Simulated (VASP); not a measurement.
# SrSnP (P4/nmm) in VASP: single point with PBEsol

Aim: the single point of SrSnP with PBEsol.

All numbers are computed with VASP 6.6.1; they aren't measurements. Logs are shortened: lines on timing, memory, paths and dates and some standing lists are left out, and cuts for length are marked.

**1. The cell of the first run**

It takes space group P4/nmm (No. 129, tetragonal). Conventional cell: a = 4.321 Å, b = 4.321 Å, c = 8.888 Å, α = 90.00°, β = 90.00°, γ = 90.00°. Sr (site symmetry 4mm) has 5 P at 3.01 to 3.06 Å and 5 Sn at 3.42 to 3.94 Å within 4.0 Å. Sn (site symmetry 4mm) has 1 P at 2.46 Å and 4 Sn at 3.19 Å within 3.2 Å. P (site symmetry 4mm) has 1 Sn at 2.46 Å and 5 Sr at 3.01 to 3.06 Å within 3.2 Å.

**2. Single point, PBEsol**

The input, INCAR:

```
PREC = Accurate
ENCUT = 520
EDIFF = 1E-7
ISMEAR = 0
SIGMA = 0.1
LREAL = F
LASPH = T
NELM = 60
ALGO = Normal
ISIF = 2
LWAVE = F
LCHARG = F
GGA = PS
NBANDS = 38
```

The input, KPOINTS:

```
Automatic mesh
0
Gamma
  8 8 4
```

The input, POSCAR:

```
SrSnP
1.0
    4.3211963650      0.0000000000      0.0000000000
    0.0000000000      4.3211963650      0.0000000000
    0.0000000000      0.0000000000      8.8881104635
Sr Sn P
2 2 2
Direct
    0.0000000000      0.5000000000      0.6675254584
    0.5000000000      0.0000000000      0.3324745416
    0.5000000000      0.0000000000      0.9479529117
    0.0000000000      0.5000000000      0.0520470883
    0.0000000000      0.5000000000      0.3287222807
    0.5000000000      0.0000000000      0.6712777193
```

Potentials or basis: VASP PAW PBE potentials, release 64 (Sr_sv, Sn_d, P).

The run is started by

```
$ cat potpaw_PBE.64/Sr_sv/POTCAR potpaw_PBE.64/Sn_d/POTCAR potpaw_PBE.64/P/POTCAR > POTCAR
$ mpirun -np 1 vasp_std > vasp.out
```

OUTCAR:

```text
PREC = Accurate
   ENCUT = 520
   EDIFF = 1E-7
   ISMEAR = 0
   LREAL = F
   LASPH = T
   NELM = 60
   ISIF = 2
   GGA = PS

 ion  position               nearest neighbor table
   1  0.000  0.500  0.668-   5 3.01   6 3.06   6 3.06   6 3.06   6 3.06   4 3.42   3 3.94   3 3.94
                             3 3.94   3 3.94   2 4.27   2 4.27   2 4.27   2 4.27
   2  0.500  0.000  0.332-   6 3.01   5 3.06   5 3.06   5 3.06   5 3.06   3 3.42   4 3.94   4 3.94
                             4 3.94   4 3.94   1 4.27   1 4.27   1 4.27   1 4.27
   3  0.500  0.000  0.948-   6 2.46   4 3.19   4 3.19   4 3.19   4 3.19   2 3.42   1 3.94   1 3.94
                             1 3.94   1 3.94
   4  0.000  0.500  0.052-   5 2.46   3 3.19   3 3.19   3 3.19   3 3.19   1 3.42   2 3.94   2 3.94
                             2 3.94   2 3.94
   5  0.000  0.500  0.329-   4 2.46   1 3.01   2 3.06   2 3.06   2 3.06   2 3.06
   6  0.500  0.000  0.671-   3 2.46   2 3.01   1 3.06   1 3.06   1 3.06   1 3.06

  LATTYP: Found a simple tetragonal cell.
 ALAT       =     4.3211963650
 C/A-ratio  =     2.0568633574

  Lattice vectors:

 A1 = (   4.3211963650,   0.0000000000,   0.0000000000)
 A2 = (   0.0000000000,   4.3211963650,   0.0000000000)
 A3 = (   0.0000000000,   0.0000000000,   8.8881104635)

Analysis of symmetry for initial positions (statically):
=====================================================================
 Subroutine PRICEL returns:
 Original cell was already a primitive cell.

 Routine SETGRP: Setting up the symmetry group for a
 simple tetragonal supercell.

 Subroutine GETGRP returns: Found 16 space group operations
 (whereof  8 operations were pure point group operations)
 out of a pool of 16 trial point group operations.

The static configuration has the point symmetry D_2d.
 The point group associated with its full space group is D_4h.

Analysis of symmetry for dynamics (positions and initial velocities):
=====================================================================
 Subroutine PRICEL returns:
 Original cell was already a primitive cell.

 Routine SETGRP: Setting up the symmetry group for a
 simple tetragonal supercell.

 Subroutine GETGRP returns: Found 16 space group operations
 (whereof  8 operations were pure point group operations)
 out of a pool of 16 trial point group operations.

The dynamic configuration has the point symmetry D_2d.
 The point group associated with its full space group is D_4h.

 Subroutine INISYM returns: Found 16 space group operations
 (whereof  8 operations are pure point group operations),
 and found     1 'primitive' translations

----------------------------------------------------------------------------------------

                                     Primitive cell

  volume of cell :     165.9654

  direct lattice vectors                    reciprocal lattice vectors
     4.321196365  0.000000000  0.000000000     0.231417394  0.000000000  0.000000000
     0.000000000  4.321196365  0.000000000     0.000000000  0.231417394  0.000000000
     0.000000000  0.000000000  8.888110464     0.000000000  0.000000000  0.112509853

  length of vectors
     4.321196365  4.321196365  8.888110464     0.231417394  0.231417394  0.112509853

  position of ions in fractional coordinates (direct lattice)
     0.000000000  0.500000000  0.667525458
     0.500000000  0.000000000  0.332474542
     0.500000000  0.000000000  0.947952912
     0.000000000  0.500000000  0.052047088
     0.000000000  0.500000000  0.328722281
     0.500000000  0.000000000  0.671277719

  ion indices of the primitive-cell ions
   primitive index   ion index
                 1           1
                 2           2
                 3           3
                 4           4
                 5           5
                 6           6

----------------------------------------------------------------------------------------

 KPOINTS: Automatic mesh

Automatic generation of k-mesh.
 Grid dimensions read from file:
 generate k-points for:    8    8    4

 Generating k-lattice:

  Cartesian coordinates                     Fractional coordinates (reciprocal lattice)
     0.028927174  0.000000000  0.000000000     0.125000000  0.000000000  0.000000000
     0.000000000  0.028927174  0.000000000     0.000000000  0.125000000  0.000000000
     0.000000000  0.000000000  0.028127463     0.000000000  0.000000000  0.250000000

  Length of vectors
     0.028927174  0.028927174  0.028127463

  Shift w.r.t. Gamma in fractional coordinates (k-lattice)
     0.000000000  0.000000000  0.000000000

 Subroutine IBZKPT returns following result:
 ===========================================

 Found     45 irreducible k-points:

 Following reciprocal coordinates:
            Coordinates               Weight
  0.000000  0.000000  0.000000      1.000000
  0.125000  0.000000  0.000000      4.000000
  0.250000  0.000000  0.000000      4.000000
  0.375000  0.000000  0.000000      4.000000
  0.500000  0.000000  0.000000      2.000000
  0.125000  0.125000  0.000000      4.000000
[... 16 lines left out ...]
  0.375000  0.125000  0.250000     16.000000
  0.500000  0.125000  0.250000      8.000000
 [... further k-points ...]
   k-points           NKPTS =     45   k-points in BZ     NKDIM =     45   number of bands    NBANDS=     38
   number of dos      NEDOS =    301   number of ions     NIONS =      6
   total plane-waves  NPLWV =  71680
   dimension x,y,z NGX =    32 NGY =   32 NGZ =   70
   dimension x,y,z NGXF=    64 NGYF=   64 NGZF=  140
   ions per type =               2   2   2
   NGX,Y,Z   is equivalent  to a cutoff of  12.31, 12.31, 13.09 a.u.
   NGXF,Y,Z  is equivalent  to a cutoff of  24.62, 24.62, 26.19 a.u.
 SYSTEM =  unknown system
   PREC   = accura    normal or accurate (medium, high low for compatibility)
   ISTART =      0    job   : 0-new  1-cont  2-samecut
   ICHARG =      2    charge: 1-file 2-atom 10-const
   ISPIN  =      1    spin polarized calculation?
   LNONCOLLINEAR =      F non collinear calculations
   LSORBIT =      F    spin-orbit coupling
   LASPH  =      T    aspherical Exc in radial PAW
   ENCUT  =  520.0 eV  38.22 Ry    6.18 a.u.   8.03  8.03 16.53*2*pi/ulx,y,z
   NELM   =     60;   NELMIN=  2; NELMDL= -5     # of ELM steps
   EDIFF  = 0.1E-06   stopping-criterion for ELM
   LREAL  =      F    real-space projection
   EDIFFG = 0.1E-05   stopping-criterion for IOM
   NSW    =      0    number of steps for IOM
   IBRION =     -1    ionic relax: 0-MD 1-quasi-New 2-CG
   NFREE  =      0    steps in history (QN), initial steepest desc. (CG)
   ISIF   =      2    stress and relaxation
   ISYM   =      2    0-nonsym 1-usesym 2-fastsym
   POTIM  = 0.5000    time-step for ionic-motion
   TEBEG  =    0.0;   TEEND  =   0.0 temperature during run
   PSTRESS=    0.0 pullay stress
   NELECT =      58.0000    total number of electrons
   NUPDOWN=      -1.0000    fix difference up-down
   EMIN   =  10.00;   EMAX   =-10.00  energy-range for DOS
   EFERMI =   0.00;   METHOD = LEGACY
   ISMEAR =     0;   SIGMA  =   0.10  broadening in eV -4-tet -1-fermi 0-gaus
   EFERMI_NEDOS =   21; number of points for ismear=-14 and -15
   IALGO  =     38    algorithm
   IMIX   =      4    mixing-type and parameters
     AMIX     =   0.40;   BMIX     =  1.00
     AMIX_MAG =   1.60;   BMIX_MAG =  1.00
  volume/ion in A,a.u.               =      27.66       186.66
  Fermi-wavevector in a.u.,A,eV,Ry     =   1.153130  2.179100 18.091793  1.329709
  Thomas-Fermi vector in A             =   2.289776
   LORBIT       =      0    0 simple, 1 ext, 2 COOP (PROOUT), +10 PAW based schemes
   GGA     = PS    functional components
   LHFCALC =     F    Hartree Fock is set to
   AEXX    =    0.0000 exact exchange contribution
   IVDW    =     0    specifies the selected vdW correction
   LEPSILON=     F    determine dielectric tensor
   LRPA    =     F    only Hartree local field effects (RPA)
 non-spin polarized calculation
 Gauss-broadening in eV      SIGMA  =   0.10
  energy-cutoff  :      520.00
  volume of cell :      165.97
 maximum number of plane-waves:      4544
   NGX = 17   NGY = 17   NGZ = 33

 number of electron      58.0000010 magnetization

 Free energy of the ion-electron system (eV)
  ---------------------------------------------------
  ext. energy  EPLUGINS =         0.00000000
  ---------------------------------------------------
  free energy    TOTEN  =       -28.28924633 eV

  energy without entropy =      -28.27992411  energy(sigma->0) =      -28.28458522

 E-fermi :   4.6849     XC(G=0):  -9.5460

 val. band max:        4.6710600790   @ k =   0.5000   0.1250   0.0000
 cond. band min:       4.6893849831   @ k =   0.1250   0.0000   0.0000
 fundamental gap:      0.0183249041
 Fermi energy:         4.6849208998

 k-point     1 :       0.0000    0.0000    0.0000
  band No.  band energies     occupation
      1     -30.0294      2.00000
      2     -30.0175      2.00000
      3     -16.8450      2.00000
      4     -16.7713      2.00000
      5     -16.7118      2.00000
      6     -16.6729      2.00000
[... 30 lines left out ...]
     37       8.9187      0.00000
     38       8.9813      0.00000

 k-point     2 :       0.1250    0.0000    0.0000
  band No.  band energies     occupation
      1     -30.0282      2.00000
      2     -30.0172      2.00000
      3     -16.8388      2.00000
      4     -16.7650      2.00000
      5     -16.7152      2.00000
      6     -16.6823      2.00000
[... 30 lines left out ...]
     37       8.9425      0.00000
     38       8.9701      0.00000

 k-point     3 :       0.2500    0.0000    0.0000
  band No.  band energies     occupation
      1     -30.0250      2.00000
      2     -30.0166      2.00000
      3     -16.8206      2.00000
      4     -16.7480      2.00000
      5     -16.7219      2.00000
      6     -16.6976      2.00000
[... 30 lines left out ...]
     37       9.2060      0.00000
     38       9.2246      0.00000

 k-point     4 :       0.3750    0.0000    0.0000
  band No.  band energies     occupation
      1     -30.0213      2.00000
      2     -30.0167      2.00000
      3     -16.7914      2.00000
      4     -16.7298      2.00000
      5     -16.7270      2.00000
      6     -16.7127      2.00000
[... 30 lines left out ...]
     37       9.3749      0.00000
     38       9.5581      0.00000
[... 703 lines left out ...]
      4     -16.7426      2.00000
      5     -16.7203      2.00000
      6     -16.7117      2.00000
[... 30 lines left out ...]
     37       9.2188      0.00000
     38       9.3032      0.00000

 k-point    23 :       0.3750    0.1250    0.2500
  band No.  band energies     occupation
      1     -30.0204      2.00000
      2     -30.0162      2.00000
      3     -16.7872      2.00000
      4     -16.7344      2.00000
      5     -16.7226      2.00000
      6     -16.7170      2.00000
[... 30 lines left out ...]
     37       9.1752      0.00000
     38       9.4433      0.00000

 k-point    24 :       0.5000    0.1250    0.2500
  band No.  band energies     occupation
      1     -30.0175      2.00000
      2     -30.0175      2.00000
      3     -16.7565      2.00000
      4     -16.7565      2.00000
      5     -16.7179      2.00000
      6     -16.7179      2.00000
[... 30 lines left out ...]
     37       9.6290      0.00000
     38       9.6291      0.00000

 [... further k-points ...]

------------------------ aborting loop because EDIFF is reached ----------------------------------------

  FORCE on cell =-STRESS in cart. coord.  units (eV):
  Direction    XX          YY          ZZ          XY          YZ          ZX
  --------------------------------------------------------------------------------------
  -------------------------------------------------------------------------------------
  Total        0.1051168      0.1051168      0.0191239      0.0000000     -0.0000000      0.0000000
  in kB        1.0147648      1.0147648      0.1846163      0.0000000     -0.0000000      0.0000000
  external PRESSURE =       0.7380486 kB  Pullay stress =       0.0000000 kB

 VOLUME and BASIS-vectors are now :
 -----------------------------------------------------------------------------
  energy-cutoff  :      520.00
  volume of cell :      165.97
      direct lattice vectors                 reciprocal lattice vectors
     4.321196365  0.000000000  0.000000000     0.231417394  0.000000000  0.000000000
     0.000000000  4.321196365  0.000000000     0.000000000  0.231417394  0.000000000
     0.000000000  0.000000000  8.888110464     0.000000000  0.000000000  0.112509853

 POSITION                                       TOTAL-FORCE (eV/Angst)
 -----------------------------------------------------------------------------------
      0.00000      2.16060      5.93304         0.000000      0.000000      0.008670
      2.16060      0.00000      2.95507         0.000000     -0.000000     -0.008670
      2.16060      0.00000      8.42551         0.000000     -0.000000     -0.008591
      0.00000      2.16060      0.46260         0.000000      0.000000      0.008591
      0.00000      2.16060      2.92172        -0.000000     -0.000000     -0.015313
      2.16060      0.00000      5.96639        -0.000000     -0.000000      0.015313
 -----------------------------------------------------------------------------------
    total drift:                                0.000000      0.000000      0.000000

  FREE ENERGIE OF THE ION-ELECTRON SYSTEM (eV)
  ---------------------------------------------------
  free  energy   TOTEN  =       -28.2892463304 eV

  energy  without entropy=      -28.2799241096  energy(sigma->0) =      -28.28458522
```

It took 3.9 min on 1 thread of Intel Xeon Platinum 8488C (Sapphire Rapids), shared host; peak memory 0.41 GiB.

What came out:

```yaml
Free_energy: -28.2892 eV
Pressure: 0.1 GPa
Largest_force: 0.015 eV/Å
Band_gap_on_the_k_mesh: zero (bands 29 and 30 overlap by 3.02 eV)
```

Forces on the atoms (eV/Å):
```
Sr   0.000  0.000  0.009
Sr   0.000  0.000 -0.009
Sn   0.000  0.000 -0.009
Sn   0.000  0.000  0.009
P    0.000  0.000 -0.015
P    0.000  0.000  0.015
```

Stress tensor (GPa, compression positive):
```
0.10 0.00 0.00
0.00 0.10 0.00
0.00 0.00 0.02
```

Caveat: the PAW data sets were made with another functional, which shifts forces and pressure a little; spin-orbit coupling is left out, which moves the levels of the heavy elements.
